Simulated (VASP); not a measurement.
# LiPb (R-3m) in VASP: notebook, part 2 of 2

VASP 6.6.1. The steps go on from the part before.

### 3 Single point, PBEsol (strain +0.0875 x Voigt [0, 0, 1, 0, 0, 0], atoms carried along)

File INCAR:

```
  PREC = Accurate
  ENCUT = 520
  EDIFF = 1E-7
  ISMEAR = 0
  SIGMA = 0.15
  LREAL = False
  LASPH = True
  NELM = 100
  ALGO = Fast
  ISIF = 2
  LWAVE = False
  LCHARG = False
  GGA = PS
  NBANDS = 16
```

File KPOINTS:

```
Automatic mesh
0
Gamma
  12 12 12
```

File POSCAR:

```
LiPb
1.0
    2.4935002839      1.4396230601      2.2431536250
   -2.4935002839      1.4396230601      2.2431536250
    0.0000000000     -2.8792461203      2.2431536250
Li Pb
1 1
Direct
    0.5000000000      0.5000000000      0.5000000000
    0.0000000000      0.0000000000      0.0000000000
```

Potentials or basis: VASP PAW PBE potentials, release 64 (Li_sv, Pb_d).

Launch:

```
$ cat potpaw_PBE.64/Li_sv/POTCAR potpaw_PBE.64/Pb_d/POTCAR > POTCAR
$ mpirun -np 1 vasp_std > vasp.out
```

OUTCAR:

```text
PREC = Accurate
   ENCUT = 520
   EDIFF = 1E-7
   ISMEAR = 0
   LREAL = False
   LASPH = True
   NELM = 100
   ISIF = 2
   GGA = PS

 ion  position               nearest neighbor table
   1  0.500  0.500  0.500-   2 3.09   2 3.09   2 3.09   2 3.09   2 3.09   2 3.09   2 3.36   2 3.36

   2  0.000  0.000  0.000-   1 3.09   1 3.09   1 3.09   1 3.09   1 3.09   1 3.09   1 3.36   1 3.36

  LATTYP: Found a trigonal (rhomboedric) cell.
 ALAT       =     3.6499036160
 COS(alpha) =     0.0665607736

  Lattice vectors:

 A1 = (   2.4935002839,   1.4396230601,   2.2431536250)
 A2 = (  -2.4935002839,   1.4396230601,   2.2431536250)
 A3 = (   0.0000000000,  -2.8792461203,   2.2431536250)

Analysis of symmetry for initial positions (statically):
=====================================================================
 Subroutine PRICEL returns:
 Original cell was already a primitive cell.

 Routine SETGRP: Setting up the symmetry group for a
 trigonal (rhombohedral) supercell.

 Subroutine GETGRP returns: Found 12 space group operations
 (whereof 12 operations were pure point group operations)
 out of a pool of 12 trial point group operations.

The static configuration has the point symmetry D_3d.

Analysis of symmetry for dynamics (positions and initial velocities):
=====================================================================
 Subroutine PRICEL returns:
 Original cell was already a primitive cell.

 Routine SETGRP: Setting up the symmetry group for a
 trigonal (rhombohedral) supercell.

 Subroutine GETGRP returns: Found 12 space group operations
 (whereof 12 operations were pure point group operations)
 out of a pool of 12 trial point group operations.

The dynamic configuration has the point symmetry D_3d.

 Subroutine INISYM returns: Found 12 space group operations
 (whereof 12 operations are pure point group operations),
 and found     1 'primitive' translations

----------------------------------------------------------------------------------------

                                     Primitive cell

  volume of cell :      48.3135

  direct lattice vectors                    reciprocal lattice vectors
     2.493500284  1.439623060  2.243153625     0.200521333  0.115771045  0.148600314
    -2.493500284  1.439623060  2.243153625    -0.200521333  0.115771045  0.148600314
     0.000000000 -2.879246120  2.243153625     0.000000000 -0.231542091  0.148600314

  length of vectors
     3.649903616  3.649903616  3.649903616     0.275125050  0.275125050  0.275125050

  position of ions in fractional coordinates (direct lattice)
     0.500000000  0.500000000  0.500000000
     0.000000000  0.000000000  0.000000000

  ion indices of the primitive-cell ions
   primitive index   ion index
                 1           1
                 2           2

----------------------------------------------------------------------------------------

 KPOINTS: Automatic mesh

Automatic generation of k-mesh.
 Grid dimensions read from file:
 generate k-points for:   12   12   12

 Generating k-lattice:

  Cartesian coordinates                     Fractional coordinates (reciprocal lattice)
     0.016710111  0.009647587  0.012383360     0.083333333  0.000000000  0.000000000
    -0.016710111  0.009647587  0.012383360     0.000000000  0.083333333  0.000000000
     0.000000000 -0.019295174  0.012383360    -0.000000000 -0.000000000  0.083333333

  Length of vectors
     0.022927088  0.022927088  0.022927088

  Shift w.r.t. Gamma in fractional coordinates (k-lattice)
     0.000000000  0.000000000  0.000000000

 Subroutine IBZKPT returns following result:
 ===========================================

 Found    189 irreducible k-points:

 Following reciprocal coordinates:
            Coordinates               Weight
  0.000000  0.000000  0.000000      1.000000
  0.083333  0.000000  0.000000      6.000000
  0.166667  0.000000  0.000000      6.000000
  0.250000  0.000000  0.000000      6.000000
  0.333333  0.000000  0.000000      6.000000
  0.416667  0.000000  0.000000      6.000000
[... 16 lines left out ...]
  0.500000  0.166667  0.000000     12.000000
 -0.416667  0.166667 -0.000000     12.000000
 [... further k-points ...]
   k-points           NKPTS =    189   k-points in BZ     NKDIM =    189   number of bands    NBANDS=     16
   number of dos      NEDOS =    301   number of ions     NIONS =      2
   total plane-waves  NPLWV =  21952
   dimension x,y,z NGX =    28 NGY =   28 NGZ =   28
   dimension x,y,z NGXF=    56 NGYF=   56 NGZF=   56
   ions per type =               1   1
   NGX,Y,Z   is equivalent  to a cutoff of  12.75, 12.75, 12.75 a.u.
   NGXF,Y,Z  is equivalent  to a cutoff of  25.51, 25.51, 25.51 a.u.
 SYSTEM =  unknown system
   PREC   = accura    normal or accurate (medium, high low for compatibility)
   ISTART =      0    job   : 0-new  1-cont  2-samecut
   ICHARG =      2    charge: 1-file 2-atom 10-const
   ISPIN  =      1    spin polarized calculation?
   LNONCOLLINEAR =      F non collinear calculations
   LSORBIT =      F    spin-orbit coupling
   LASPH  =      T    aspherical Exc in radial PAW
   ENCUT  =  520.0 eV  38.22 Ry    6.18 a.u.   6.79  6.79  6.79*2*pi/ulx,y,z
   NELM   =    100;   NELMIN=  2; NELMDL= -5     # of ELM steps
   EDIFF  = 0.1E-06   stopping-criterion for ELM
   LREAL  =      F    real-space projection
   EDIFFG = 0.1E-05   stopping-criterion for IOM
   NSW    =      0    number of steps for IOM
   IBRION =     -1    ionic relax: 0-MD 1-quasi-New 2-CG
   NFREE  =      0    steps in history (QN), initial steepest desc. (CG)
   ISIF   =      2    stress and relaxation
   ISYM   =      2    0-nonsym 1-usesym 2-fastsym
   POTIM  = 0.5000    time-step for ionic-motion
   TEBEG  =    0.0;   TEEND  =   0.0 temperature during run
   PSTRESS=    0.0 pullay stress
   NELECT =      17.0000    total number of electrons
   NUPDOWN=      -1.0000    fix difference up-down
   EMIN   =  10.00;   EMAX   =-10.00  energy-range for DOS
   EFERMI =   0.00;   METHOD = LEGACY
   ISMEAR =     0;   SIGMA  =   0.15  broadening in eV -4-tet -1-fermi 0-gaus
   EFERMI_NEDOS =   21; number of points for ismear=-14 and -15
   IALGO  =     68    algorithm
   IMIX   =      4    mixing-type and parameters
     AMIX     =   0.40;   BMIX     =  1.00
     AMIX_MAG =   1.60;   BMIX_MAG =  1.00
  volume/ion in A,a.u.               =      24.16       163.02
  Fermi-wavevector in a.u.,A,eV,Ry     =   1.155762  2.184073 18.174461  1.335785
  Thomas-Fermi vector in A             =   2.292388
   LORBIT       =      0    0 simple, 1 ext, 2 COOP (PROOUT), +10 PAW based schemes
   GGA     = PS    functional components
   LHFCALC =     F    Hartree Fock is set to
   AEXX    =    0.0000 exact exchange contribution
   IVDW    =     0    specifies the selected vdW correction
   LEPSILON=     F    determine dielectric tensor
   LRPA    =     F    only Hartree local field effects (RPA)
 non-spin polarized calculation
 RMM-DIIS sequential band-by-band and
 Gauss-broadening in eV      SIGMA  =   0.15
  energy-cutoff  :      520.00
  volume of cell :       48.31
 maximum number of plane-waves:      1325
   NGX = 13   NGY = 13   NGZ = 13

 number of electron      16.9999981 magnetization

 Free energy of the ion-electron system (eV)
  ---------------------------------------------------
  ext. energy  EPLUGINS =         0.00000000
  ---------------------------------------------------
  free energy    TOTEN  =        -6.47600603 eV

  energy without entropy =       -6.46512413  energy(sigma->0) =       -6.47056508

 E-fermi :   4.6311     XC(G=0):  -9.2060

 val. band max:        4.6268782886   @ k =  -0.2500   0.5000   0.2500
 cond. band min:       4.6462389749   @ k =  -0.1667   0.0833   0.0833
 fundamental gap:      0.0193606863
 Fermi energy:         4.6310529000

 k-point     1 :       0.0000    0.0000    0.0000
  band No.  band energies     occupation
      1     -41.3737      2.00000
      2     -12.0802      2.00000
      3     -12.0802      2.00000
      4     -11.9037      2.00000
      5     -11.9037      2.00000
      6     -11.8968      2.00000
[... 8 lines left out ...]
     15      16.4879      0.00000
     16      16.4879      0.00000
[... 419 lines left out ...]
 k-point    24 :      -0.4167    0.1667   -0.0000
  band No.  band energies     occupation
      1     -41.3727      2.00000
      2     -12.0441      2.00000
      3     -11.9711      2.00000
      4     -11.9512      2.00000
      5     -11.9156      2.00000
      6     -11.9002      2.00000
[... 8 lines left out ...]
     15      15.3350      0.00000
     16      15.6289      0.00000

 [... further k-points ...]

------------------------ aborting loop because EDIFF is reached ----------------------------------------

  FORCE on cell =-STRESS in cart. coord.  units (eV):
  Direction    XX          YY          ZZ          XY          YZ          ZX
  --------------------------------------------------------------------------------------
  -------------------------------------------------------------------------------------
  Total       -0.6949320     -0.6949320     -1.3555314      0.0000000      0.0000000      0.0000000
  in kB      -23.0454097    -23.0454097    -44.9522760      0.0000000      0.0000000      0.0000000
  external PRESSURE =     -30.3476985 kB  Pullay stress =       0.0000000 kB

 VOLUME and BASIS-vectors are now :
 -----------------------------------------------------------------------------
  energy-cutoff  :      520.00
  volume of cell :       48.31
      direct lattice vectors                 reciprocal lattice vectors
     2.493500284  1.439623060  2.243153625     0.200521333  0.115771045  0.148600314
    -2.493500284  1.439623060  2.243153625    -0.200521333  0.115771045  0.148600314
     0.000000000 -2.879246120  2.243153625     0.000000000 -0.231542091  0.148600314

 POSITION                                       TOTAL-FORCE (eV/Angst)
 -----------------------------------------------------------------------------------
      0.00000     -0.00000      3.36473         0.000000      0.000000      0.000000
      0.00000      0.00000      0.00000        -0.000000     -0.000000      0.000000
 -----------------------------------------------------------------------------------
    total drift:                                0.000000     -0.000000      0.000000

  FREE ENERGIE OF THE ION-ELECTRON SYSTEM (eV)
  ---------------------------------------------------
  free  energy   TOTEN  =        -6.4760060274 eV

  energy  without entropy=       -6.4651241339  energy(sigma->0) =       -6.47056508
```

OSZICAR:

```text
N       E                     dE             d eps       ncg     rms          rms(c)
DAV:   1     0.133169519363E+03    0.13317E+03   -0.77104E+03  6064   0.111E+03
DAV:   2     0.280370378372E+01   -0.13037E+03   -0.12540E+03  6568   0.305E+02
DAV:   3    -0.630418342790E+01   -0.91079E+01   -0.90039E+01 11248   0.728E+01
[... 11 lines left out ...]
RMM:  15    -0.647600535858E+01   -0.64115E-06   -0.68283E-06 10845   0.198E-02    0.210E-03
RMM:  16    -0.647600552478E+01   -0.16620E-06   -0.38790E-06 10119   0.122E-02    0.353E-03
RMM:  17    -0.647600575610E+01   -0.23132E-06   -0.24472E-06  9757   0.112E-02    0.558E-04
RMM:  18    -0.647600593355E+01   -0.17745E-06   -0.14789E-06  9506   0.722E-03    0.864E-04
RMM:  19    -0.647600602736E+01   -0.93810E-07   -0.79767E-07  8923   0.552E-03
   1 F= -.64760060E+01 E0= -.64705651E+01  d E =-.108819E-01
```

stdout:

```text
POSCAR found type information on POSCAR LiPb
 POSCAR found :  2 types and       2 ions
 scaLAPACK will be used
 -----------------------------------------------------------------------------
|                                                                             |
|                                                                             |
|     You enforced a specific xc type in the INCAR file but a different       |
|     I HOPE YOU KNOW WHAT YOU ARE DOING!                                     |
|                                                                             |
 -----------------------------------------------------------------------------

 LDA part: xc-table for (Slater+PW92), standard interpolation
 POSCAR, INCAR and KPOINTS ok, starting setup
 FFT: planning ... GRIDC
 FFT: planning ... GRID_SOFT
 FFT: planning ... GRID
 WAVECAR not read
 entering main loop
WARNING in EDDRMM: call to ZHEGV failed, returncode =   8  4     15
WARNING in EDDRMM: call to ZHEGV failed, returncode =   8  4     10
WARNING in EDDRMM: call to ZHEGV failed, returncode =   6  3     11
WARNING in EDDRMM: call to ZHEGV failed, returncode =   8  4      8
WARNING in EDDRMM: call to ZHEGV failed, returncode =   8  4     13
WARNING in EDDRMM: call to ZHEGV failed, returncode =   6  3     13
WARNING in EDDRMM: call to ZHEGV failed, returncode =   6  3      8
 num prob RMM:  18    -0.647600593355E+01   -0.17745E-06   -0.14789E-06  9506   0.722E-03    0.864E-04
 num prob  num prob WARNING in EDDRMM: call to ZHEGV failed, returncode =   6  3     16
```

It took 1.8 min on 1 thread of AMD EPYC 9R45 (Zen 5), shared host; peak memory 0.23 GiB.

Results:

* Free energy: -6.4760 eV
* Band gap on the k mesh: none (metal or under the smearing width)

Caveat: the cutoff is under 1.25 times the usual one of these potentials, so pressure, stress and relaxed cells hold a basis-set (Pulay) error; the PAW data sets were made with another functional, which shifts forces and pressure a little. Spin-orbit coupling is left out, which matters for the levels of Pb.

### 4 Single point, PBEsol (strain +0.1000 x Voigt [0, 0, 1, 0, 0, 0], atoms carried along)

File INCAR:

```
SYSTEM = LiPb
PREC = Accurate
ENCUT = 520
EDIFF = 1E-6
ISMEAR = 0
SIGMA = 0.15
LREAL = .False.
LASPH = .True.
NELM = 60
ALGO = Fast
ISIF = 2
LWAVE = .False.
LCHARG = .False.
GGA = PS
NBANDS = 16
```

File KPOINTS:

```
regular mesh
0
Gamma
  12 12 12
  0 0 0
```

File POSCAR:

```
LiPb
1.0
    2.4935002839      1.4396230601      2.2689370000
   -2.4935002839      1.4396230601      2.2689370000
    0.0000000000     -2.8792461203      2.2689370000
Li Pb
1 1
Direct
    0.5000000000      0.5000000000      0.5000000000
    0.0000000000      0.0000000000      0.0000000000
```

Launch:

```
$ cat potpaw_PBE.64/Li_sv/POTCAR potpaw_PBE.64/Pb_d/POTCAR > POTCAR
$ mpirun -np 1 vasp_std > vasp.out
```

It took 83 s on 1 thread of AMD EPYC 9R45 (Zen 5), shared host; peak memory 0.23 GiB.

It converged, with:

- Free energy: -6.4602 eV
- Band gap on the k mesh: none (metal or under the smearing width)

Levels at points of the mesh, in eV from the Fermi level:
| k point | band 5 | band 6 | band 7 | band 8 | band 9 | band 10 | band 11 | band 12 | band 13 | band 14 |
| --- | --- | --- | --- | --- | --- | --- | --- | --- | --- | --- |
| (0.00, 0.00, 0.00) | -16.53 | -16.52 | -10.00 | 2.01 | 2.01 | 2.70 | 4.70 | 6.28 | 6.28 | 10.72 |
| (0.50, 0.00, 0.00) | -16.54 | -16.52 | -8.70 | -3.54 | 3.92 | 4.32 | 5.25 | 6.66 | 7.49 | 8.31 |
| (0.50, 0.50, 0.00) | -16.56 | -16.43 | -7.33 | -2.63 | -2.14 | 2.28 | 5.19 | 7.99 | 8.88 | 9.30 |
| (0.50, 0.50, 0.50) | -16.43 | -16.43 | -6.13 | -1.00 | -0.16 | -0.16 | 2.21 | 2.85 | 2.85 | 6.06 |

Caveat: the cutoff is under 1.25 times the usual one of these potentials, so pressure, stress and relaxed cells hold a basis-set (Pulay) error; the PAW data sets were made with another functional, which shifts forces and pressure a little. Spin-orbit coupling is left out, which matters for the levels of Pb.

### 5 Summary

```csv
cell,further INCAR settings,gap on the mesh (eV)
"strain +0.0750 x Voigt [0, 0, 1, 0, 0, 0], atoms carried along",ALGO = Fast; EDIFF = 1e-07; NBANDS = 16,none
"strain +0.0875 x Voigt [0, 0, 1, 0, 0, 0], atoms carried along",ALGO = Fast; EDIFF = 1e-07; NBANDS = 16,none
"strain +0.1000 x Voigt [0, 0, 1, 0, 0, 0], atoms carried along",ALGO = Fast; EDIFF = 1e-06; NBANDS = 16,none
```

Alike in all rows: task single point; level PBEsol; potentials or basis VASP PAW PBE potentials, release 64 (Li_sv, Pb_d); no spin polarisation; k mesh 12 × 12 × 12; cutoff (eV) 520; smearing gaussian 0.15 eV.

Caveats: the cutoff is under 1.25 times the usual one of these potentials, so pressure, stress and relaxed cells hold a basis-set (Pulay) error; the PAW data sets were made with another functional, which shifts forces and pressure a little.

Absolute energies hang on the potentials; compare differences alone.
